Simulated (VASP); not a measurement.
# CrB4 (Immm) in VASP: equation of state

How stiff is CrB4 in PBE, and what volume does it want? The cell is scaled to several volumes.

Everything below comes from runs of VASP 6.6.1. Logs are shortened: lines on timing, memory, paths and dates and some standing lists are left out, and cuts for length are marked.

## Step 1: Starting point

The structure is orthorhombic, space group Immm (No. 71). Conventional cell: a = 2.872 Å, b = 4.748 Å, c = 5.486 Å, α = 90.00°, β = 90.00°, γ = 90.00°. Cr (site symmetry mmm) has 12 B at 2.10 to 2.22 Å as nearest neighbours. B (site symmetry m) has 4 B at 1.71 to 1.85 Å as nearest neighbours.

## Step 2: Equation of state, PBE, collinear spin, ferromagnetic start, 7.03 Å³/atom (volume scaled by 0.94)

INCAR

```
  PREC = Accurate
  ENCUT = 520
  EDIFF = 1E-7
  ISMEAR = -1
  SIGMA = 0.05
  LREAL = False
  LASPH = True
  NELM = 120
  ALGO = Normal
  ISIF = 2
  LWAVE = False
  LCHARG = False
  ISPIN = 2
  MAGMOM = 3 0 0 0 0
  LORBIT = 11
  LMAXMIX = 4
  GGA = PE
  NBANDS = 24
```

KPOINTS

```
Automatic mesh
0
Gamma
  11 11 11
```

POSCAR

```
CrB4
1.0
   -1.4065387142      2.3256353807      2.6868087790
    1.4065387142     -2.3256353807      2.6868087790
    1.4065387142      2.3256353807     -2.6868087790
Cr B
1 4
Direct
    0.0000000000      0.0000000000      0.0000000000
    0.5374000000      0.3441000000      0.1933000000
    0.4626000000      0.6559000000      0.8067000000
    0.8492000000      0.6559000000      0.1933000000
    0.1508000000      0.3441000000      0.8067000000
```

Potentials or basis: VASP PAW PBE potentials, release 64 (Cr_pv, B).

Run with:

```sh
cat potpaw_PBE.64/Cr_pv/POTCAR potpaw_PBE.64/B/POTCAR > POTCAR
mpirun -np 1 vasp_std > vasp.out
```

OUTCAR:

```text
PREC = Accurate
   ENCUT = 520
   EDIFF = 1E-7
   ISMEAR = -1
   LREAL = False
   LASPH = True
   NELM = 120
   ISIF = 2
   ISPIN = 2
   LORBIT = 11
   GGA = PE

 Found    216 irreducible k-points:

 Following reciprocal coordinates:
            Coordinates               Weight
  0.000000  0.000000  0.000000      1.000000
  0.090909 -0.000000  0.000000      4.000000
  0.181818  0.000000 -0.000000      4.000000
  0.272727 -0.000000  0.000000      4.000000
  0.363636 -0.000000  0.000000      4.000000
  0.454545 -0.000000  0.000000      4.000000
   k-points           NKPTS =    216   k-points in BZ     NKDIM =    216   number of bands    NBANDS=     24
   number of dos      NEDOS =    301   number of ions     NIONS =      5
   total plane-waves  NPLWV =  21952
   dimension x,y,z NGX =    28 NGY =   28 NGZ =   28
   dimension x,y,z NGXF=    56 NGYF=   56 NGZF=   56
   ions per type =               1   4
   NGX,Y,Z   is equivalent  to a cutoff of  12.18, 12.18, 12.18 a.u.
   NGXF,Y,Z  is equivalent  to a cutoff of  24.36, 24.36, 24.36 a.u.
 SYSTEM =  unknown system
   PREC   = accura    normal or accurate (medium, high low for compatibility)
   ISTART =      0    job   : 0-new  1-cont  2-samecut
   ICHARG =      2    charge: 1-file 2-atom 10-const
   ISPIN  =      2    spin polarized calculation?
   LNONCOLLINEAR =      F non collinear calculations
   LSORBIT =      F    spin-orbit coupling
   LASPH  =      T    aspherical Exc in radial PAW
   ENCUT  =  520.0 eV  38.22 Ry    6.18 a.u.   7.11  7.11  7.11*2*pi/ulx,y,z
   NELM   =    120;   NELMIN=  2; NELMDL= -5     # of ELM steps
   EDIFF  = 0.1E-06   stopping-criterion for ELM
   LREAL  =      F    real-space projection
   EDIFFG = 0.1E-05   stopping-criterion for IOM
   NSW    =      0    number of steps for IOM
   IBRION =     -1    ionic relax: 0-MD 1-quasi-New 2-CG
   NFREE  =      0    steps in history (QN), initial steepest desc. (CG)
   ISIF   =      2    stress and relaxation
   ISYM   =      2    0-nonsym 1-usesym 2-fastsym
   POTIM  = 0.5000    time-step for ionic-motion
   TEBEG  =    0.0;   TEEND  =   0.0 temperature during run
   PSTRESS=    0.0 pullay stress
   NELECT =      24.0000    total number of electrons
   NUPDOWN=      -1.0000    fix difference up-down
   EMIN   =  10.00;   EMAX   =-10.00  energy-range for DOS
   EFERMI =   0.00;   METHOD = LEGACY
   ISMEAR =    -1;   SIGMA  =   0.05  broadening in eV -4-tet -1-fermi 0-gaus
   EFERMI_NEDOS =   21; number of points for ismear=-14 and -15
   IALGO  =     38    algorithm
   IMIX   =      4    mixing-type and parameters
     AMIX     =   0.40;   BMIX     =  1.00
     AMIX_MAG =   1.60;   BMIX_MAG =  1.00
  volume/ion in A,a.u.               =       7.03        47.45
  Fermi-wavevector in a.u.,A,eV,Ry     =   1.441502  2.724044 28.271924  2.077928
  Thomas-Fermi vector in A             =   2.560127
   LORBIT       =     11    0 simple, 1 ext, 2 COOP (PROOUT), +10 PAW based schemes
   GGA     = PE    functional components
   LHFCALC =     F    Hartree Fock is set to
   AEXX    =    0.0000 exact exchange contribution
   IVDW    =     0    specifies the selected vdW correction
   LEPSILON=     F    determine dielectric tensor
   LRPA    =     F    only Hartree local field effects (RPA)
 spin polarized calculation
  energy-cutoff  :      520.00
  volume of cell :       35.16
 maximum number of plane-waves:       959
   NGX = 15   NGY = 15   NGZ = 15

 number of electron      24.0000000 magnetization      -0.0000116

 number of electron      24.0000000 magnetization       0.0000033

 Free energy of the ion-electron system (eV)
  ---------------------------------------------------
  ext. energy  EPLUGINS =         0.00000000
  ---------------------------------------------------
  free energy    TOTEN  =       -37.75969220 eV

  energy without entropy =      -37.75630380  energy(sigma->0) =      -37.75799800

 E-fermi :   9.2028     XC(G=0): -12.9970

 val. band max:        9.2021818912   @ k =   0.4545  -0.4545   0.4545
[... 65 lines left out ...]
      1     -33.8113      1.00000
      2     -33.7955      1.00000
      3     -33.7773      1.00000
      4      -5.6870      1.00000
      5       0.7595      1.00000
      6       2.8752      1.00000
[... 16 lines left out ...]
     23      21.9674      0.00000
     24      23.7611      0.00000

 k-point     3 :       0.1818    0.0000   -0.0000
  band No.  band energies     occupation
      1     -33.8129      1.00000
      2     -33.7970      1.00000
      3     -33.7778      1.00000
      4      -5.4322      1.00000
      5       0.0849      1.00000
      6       2.5926      1.00000
[... 16 lines left out ...]
     23      23.0425      0.00000
     24      23.6496      0.00000

 k-point     4 :       0.2727   -0.0000    0.0000
  band No.  band energies     occupation
      1     -33.8155      1.00000
      2     -33.7985      1.00000
      3     -33.7784      1.00000
      4      -5.0149      1.00000
      5      -0.8714      1.00000
      6       2.5993      1.00000
[... 16 lines left out ...]
     23      22.6393      0.00000
     24      23.9674      0.00000

 k-point     5 :       0.3636   -0.0000    0.0000
  band No.  band energies     occupation
      1     -33.8183      1.00000
      2     -33.7995      1.00000
      3     -33.7790      1.00000
      4      -4.4489      1.00000
      5      -1.8680      1.00000
      6       2.6969      1.00000
[... 16 lines left out ...]
     23      21.3762      0.00000
     24      23.0834      0.00000

 k-point     6 :       0.4545   -0.0000    0.0000
  band No.  band energies     occupation
      1     -33.8201      1.00000
      2     -33.7999      1.00000
      3     -33.7793      1.00000
      4      -3.7810      1.00000
      5      -2.7652      1.00000
      6       2.7623      1.00000
[... 16 lines left out ...]
     23      20.0617      0.00000
     24      22.1345      0.00000

 [... further k-points ...]

------------------------ aborting loop because EDIFF is reached ----------------------------------------

  FORCE on cell =-STRESS in cart. coord.  units (eV):
  Direction    XX          YY          ZZ          XY          YZ          ZX
  --------------------------------------------------------------------------------------
  -------------------------------------------------------------------------------------
  Total        2.1418217      3.6214297      5.5847045      0.0000000      0.0000000      0.0000000
  in kB       97.6121401    165.0443166    254.5192965      0.0000000      0.0000000      0.0000000
  external PRESSURE =     172.3919177 kB  Pullay stress =       0.0000000 kB

 VOLUME and BASIS-vectors are now :
 -----------------------------------------------------------------------------
  energy-cutoff  :      520.00
  volume of cell :       35.16
      direct lattice vectors                 reciprocal lattice vectors
    -1.406538714  2.325635381  2.686808779     0.000000000  0.214995009  0.186094375
     1.406538714 -2.325635381  2.686808779     0.355482572  0.000000000  0.186094375
     1.406538714  2.325635381 -2.686808779     0.355482572  0.214995009  0.000000000

 POSITION                                       TOTAL-FORCE (eV/Angst)
 -----------------------------------------------------------------------------------
      0.00000      0.00000      0.00000        -0.000000      0.000000      0.000000
     -0.00000      0.89909      1.84906        -0.000000      0.231043     -0.384703
      1.40654      1.42654      0.83775         0.000000     -0.231043      0.384703
     -0.00000      0.89909      3.52456         0.000000      0.231043      0.384703
      1.40654      1.42654     -0.83775        -0.000000     -0.231043     -0.384703
 -----------------------------------------------------------------------------------
    total drift:                                0.000000     -0.000000      0.000000

  FREE ENERGIE OF THE ION-ELECTRON SYSTEM (eV)
  ---------------------------------------------------
  free  energy   TOTEN  =       -37.7596922049 eV

  energy  without entropy=      -37.7563038031  energy(sigma->0) =      -37.75799800

 total charge

# of ion       s       p       d       tot
------------------------------------------
    1        0.382   6.567   4.620  11.568
    2        0.708   1.323   0.000   2.031
    3        0.708   1.323   0.000   2.031
    4        0.708   1.323   0.000   2.031
    5        0.708   1.323   0.000   2.031
--------------------------------------------------
tot          3.213  11.858   4.620  19.691

 magnetization (x)

# of ion       s       p       d       tot
------------------------------------------
    1        0.000  -0.000  -0.000   0.000
    2       -0.000  -0.000   0.000  -0.000
    3       -0.000  -0.000   0.000  -0.000
    4       -0.000  -0.000   0.000  -0.000
    5       -0.000  -0.000   0.000  -0.000
--------------------------------------------------
tot          0.000  -0.000  -0.000  -0.000
```

Wall time 4.5 min (1 thread of AMD EPYC 9R45 (Zen 5), shared host); peak memory 0.34 GiB.

What came out:

- Free energy: -37.7597 eV
- Pressure: 17.2 GPa
- Largest force: 0.449 eV/Å
- Band gap on the k mesh: none (metal or under the smearing width)
- Net moment: 0.00 μB per cell
- Valence electrons inside the program's atomic spheres: Cr 11.57; B 2.03

Caveat: the starting moments collapsed, and a magnetic state may lie lower.

## Step 3: Equation of state, PBE, collinear spin, ferromagnetic start, 7.18 Å³/atom (volume scaled by 0.96)

INCAR

```
PREC     = Accurate       # precision mode
ENCUT    = 520            # plane-wave cutoff, eV
EDIFF    = 1E-7           # SCF threshold, eV
ISMEAR   = -1             # smearing method
SIGMA    = 0.05           # smearing width, eV
LREAL    = False          # projectors in reciprocal space
LASPH    = True           # aspherical terms in the spheres
NELM     = 120            # most SCF steps
ALGO     = Normal         # electronic algorithm
ISIF     = 2              # what is computed and relaxed
LWAVE    = False          # write WAVECAR
LCHARG   = False          # write CHGCAR
ISPIN    = 2              # spin polarisation
MAGMOM   = 3 0 0 0 0      # initial moments
LORBIT   = 11             # projections on sites
LMAXMIX  = 4              # l up to which the mixer works
GGA      = PE             # functional
NBANDS   = 24             # bands
```

KPOINTS

```
regular mesh
0
Gamma
  11 11 11
```

Edit POSCAR of step 2 so:

```diff
@@ -2,5 +2,5 @@
 1.0
-   -1.4065387142      2.3256353807      2.6868087790
-    1.4065387142     -2.3256353807      2.6868087790
-    1.4065387142      2.3256353807     -2.6868087790
+   -1.4164442428      2.3420136343      2.7057305910
+    1.4164442428     -2.3420136343      2.7057305910
+    1.4164442428      2.3420136343     -2.7057305910
 Cr B
```

Potentials or basis: VASP PAW PBE potentials, release 64 (Cr_pv, B).

Run with:

```sh
cat potpaw_PBE.64/Cr_pv/POTCAR potpaw_PBE.64/B/POTCAR > POTCAR
mpirun -np 1 vasp_std > vasp.out
```

Run time: 5.1 min. Hardware: 1 thread of AMD EPYC 9R45 (Zen 5), shared host; peak memory 0.36 GiB.

It converged, with:

```yaml
Free_energy: -37.8240 eV
Pressure: 10.2 GPa
Largest_force: 0.446 eV/Å
Band_gap_on_the_k_mesh: none (metal or under the smearing width)
Net_moment: 0.00 μB per cell
Valence_electrons_inside_the_program's_atomic_spheres: Cr 11.50; B 2.00
```

Caveat: the starting moments collapsed, and a magnetic state may lie lower.

## Step 4: Equation of state, PBE, collinear spin, ferromagnetic start, 7.33 Å³/atom (volume scaled by 0.98)

INCAR

```
SYSTEM = CrB4
ALGO     = Normal         ! electronic algorithm
EDIFF    = 1E-7           ! SCF threshold, eV
ENCUT    = 520            ! plane-wave cutoff, eV
GGA      = PE             ! functional
ISIF     = 2              ! what is computed and relaxed
ISMEAR   = -1             ! smearing method
ISPIN    = 2              ! spin polarisation
LASPH    = .True.         ! aspherical terms in the spheres
LCHARG   = .False.        ! write CHGCAR
LMAXMIX  = 4              ! l up to which the mixer works
LORBIT   = 11             ! projections on sites
LREAL    = .False.        ! projectors in reciprocal space
LWAVE    = .False.        ! write WAVECAR
MAGMOM   = 3 0 0 0 0      ! initial moments
NBANDS   = 24             ! bands
NELM     = 120            ! most SCF steps
PREC     = Accurate       ! precision mode
SIGMA    = 0.05           ! smearing width, eV
```

KPOINTS

```
k-points
0
Gamma
  11 11 11
  0 0 0
```

Edit POSCAR of step 3 so:

```diff
@@ -2,5 +2,5 @@
 1.0
-   -1.4164442428      2.3420136343      2.7057305910
-    1.4164442428     -2.3420136343      2.7057305910
-    1.4164442428      2.3420136343     -2.7057305910
+   -1.4262131325      2.3581659629      2.7243913916
+    1.4262131325     -2.3581659629      2.7243913916
+    1.4262131325      2.3581659629     -2.7243913916
 Cr B
```

Run with:

```sh
cat potpaw_PBE.64/Cr_pv/POTCAR potpaw_PBE.64/B/POTCAR > POTCAR
mpirun -np 1 vasp_std > vasp.out
```

It took 4.9 min on 1 thread of AMD EPYC 9R45 (Zen 5), shared host; peak memory 0.37 GiB.

The run converged. Its results:

```
Free energy                                           : -37.8569 eV
Pressure                                              : 3.8 GPa
Largest force                                         : 0.442 eV/Å
Band gap on the k mesh                                : none (metal or under the smearing width)
Net moment                                            : 0.00 μB per cell
Valence electrons inside the program's atomic spheres : Cr 11.44; B 1.98
```

Caveat: the starting moments collapsed, and a magnetic state may lie lower.

## Step 5: Equation of state, PBE, collinear spin, ferromagnetic start, 7.63 Å³/atom (volume scaled by 1.02)

INCAR

```
SYSTEM = CrB4
PREC = Accurate ; ENCUT = 520
EDIFF = 1E-7 ; ISMEAR = -1
SIGMA = 0.05 ; LREAL = .FALSE.
LASPH = .TRUE. ; NELM = 150
ALGO = Normal ; ISIF = 2
LWAVE = .FALSE. ; LCHARG = .FALSE.
ISPIN = 2 ; MAGMOM = 3 0 0 0 0
LORBIT = 11 ; LMAXMIX = 4
GGA = PE ; NBANDS = 24
```

KPOINTS

```
Automatic mesh
0
G
  11 11 11
  0 0 0
```

Edit POSCAR of step 4 so:

```diff
@@ -2,5 +2,5 @@
 1.0
-   -1.4262131325      2.3581659629      2.7243913916
-    1.4262131325     -2.3581659629      2.7243913916
-    1.4262131325      2.3581659629     -2.7243913916
+   -1.4453592175      2.3898229748      2.7609647678
+    1.4453592175     -2.3898229748      2.7609647678
+    1.4453592175      2.3898229748     -2.7609647678
 Cr B
```

Run with:

```sh
cat potpaw_PBE.64/Cr_pv/POTCAR potpaw_PBE.64/B/POTCAR > POTCAR
mpirun -np 1 vasp_std > vasp.out
```

It took 5.1 min on 1 thread of AMD EPYC 9R45 (Zen 5), shared host; peak memory 0.37 GiB.

It converged, with:

```
Free energy                                           : -37.8396 eV
Pressure                                              : -7.3 GPa
Largest force                                         : 0.431 eV/Å
Band gap on the k mesh                                : none (metal or under the smearing width)
Net moment                                            : 0.00 μB per cell
Valence electrons inside the program's atomic spheres : Cr 11.33; B 1.93
```

Caveat: the starting moments collapsed, and a magnetic state may lie lower.

## Step 6: Equation of state, PBE, collinear spin, ferromagnetic start, 7.78 Å³/atom (volume scaled by 1.04)

INCAR

```
ALGO = Normal
EDIFF = 1E-7
ENCUT = 520
GGA = PE
ISIF = 2
ISMEAR = -1
ISPIN = 2
LASPH = True
LCHARG = False
LMAXMIX = 4
LORBIT = 11
LREAL = False
LWAVE = False
MAGMOM = 3 0 0 0 0
NBANDS = 24
NELM = 120
PREC = Accurate
SIGMA = 0.05
```

KPOINTS

```
k-points
0
Gamma
  11 11 11
```

Edit POSCAR of step 5 so:

```diff
@@ -2,5 +2,5 @@
 1.0
-   -1.4453592175      2.3898229748      2.7609647678
-    1.4453592175     -2.3898229748      2.7609647678
-    1.4453592175      2.3898229748     -2.7609647678
+   -1.4547449300      2.4053417406      2.7788936128
+    1.4547449300     -2.4053417406      2.7788936128
+    1.4547449300      2.4053417406     -2.7788936128
 Cr B
```

Potentials or basis: VASP PAW PBE potentials, release 64 (Cr_pv, B).

Run with:

```sh
cat potpaw_PBE.64/Cr_pv/POTCAR potpaw_PBE.64/B/POTCAR > POTCAR
mpirun -np 1 vasp_std > vasp.out
```

Run time: 5 min. Hardware: 1 thread of AMD EPYC 9R45 (Zen 5), shared host; peak memory 0.38 GiB.

It converged, with:

* Free energy: -37.7945 eV
* Pressure: -12.1 GPa
* Largest force: 0.424 eV/Å
* Band gap on the k mesh: none (metal or under the smearing width)
* Net moment: 0.00 μB per cell
* Valence electrons inside the program's atomic spheres: Cr 11.27; B 1.90

Caveat: the starting moments collapsed, and a magnetic state may lie lower.

## Step 7: Equation of state, PBE, collinear spin, ferromagnetic start, 7.93 Å³/atom (volume scaled by 1.06)

INCAR

```
SYSTEM = CrB4
PREC = Accurate ; ENCUT = 520
EDIFF = 1E-7 ; ISMEAR = -1
SIGMA = 0.05 ; LREAL = .FALSE.
LASPH = .TRUE. ; NELM = 120
ALGO = Normal ; ISIF = 2
LWAVE = .FALSE. ; LCHARG = .FALSE.
ISPIN = 2 ; MAGMOM = 3 0 0 0 0
LORBIT = 11 ; LMAXMIX = 4
GGA = PE ; NBANDS = 24
```

KPOINTS

```
regular mesh
0
G
  11 11 11
  0 0 0
```

Edit POSCAR of step 6 so:

```diff
@@ -2,5 +2,5 @@
 1.0
-   -1.4547449300      2.4053417406      2.7788936128
-    1.4547449300     -2.4053417406      2.7788936128
-    1.4547449300      2.4053417406     -2.7788936128
+   -1.4640110711      2.4206628017      2.7965940493
+    1.4640110711     -2.4206628017      2.7965940493
+    1.4640110711      2.4206628017     -2.7965940493
 Cr B
```

Run with:

```sh
cat potpaw_PBE.64/Cr_pv/POTCAR potpaw_PBE.64/B/POTCAR > POTCAR
mpirun -np 1 vasp_std > vasp.out
```

Wall time 4.9 min (1 thread of AMD EPYC 9R45 (Zen 5), shared host); peak memory 0.38 GiB.

Results (log left out):

```
Free energy                                           : -37.7281 eV
Pressure                                              : -16.5 GPa
Largest force                                         : 0.417 eV/Å
Band gap on the k mesh                                : none (metal or under the smearing width)
Net moment                                            : 0.00 μB per cell
Valence electrons inside the program's atomic spheres : Cr 11.22; B 1.88
```

Caveat: the starting moments collapsed, and a magnetic state may lie lower.

## Step 8: Equation of state, PBE, collinear spin, ferromagnetic start

Potentials or basis: VASP PAW PBE potentials, release 64 (Cr_pv, B).

This step only gathers the single runs of the series.

What came out:

```yaml
Equilibrium_volume: 7.43 Å³/atom
Bulk_modulus_at_fixed_shape_and_positions: 285 GPa
Pressure_derivative_of_the_bulk_modulus: 3.8
```

Energy against volume, from the lowest point:
```
volume (Å³/atom)  energy (meV/atom)
           7.031              20.29
           7.181               7.43
           7.330               0.86
           7.480               0.00
           7.629               4.32
           7.779              13.33
           7.929              26.61
```

Caveat: the cell was scaled at fixed shape and fractional positions, which overstates the stiffness of a crystal with free parameters, most of all of layers and chains.
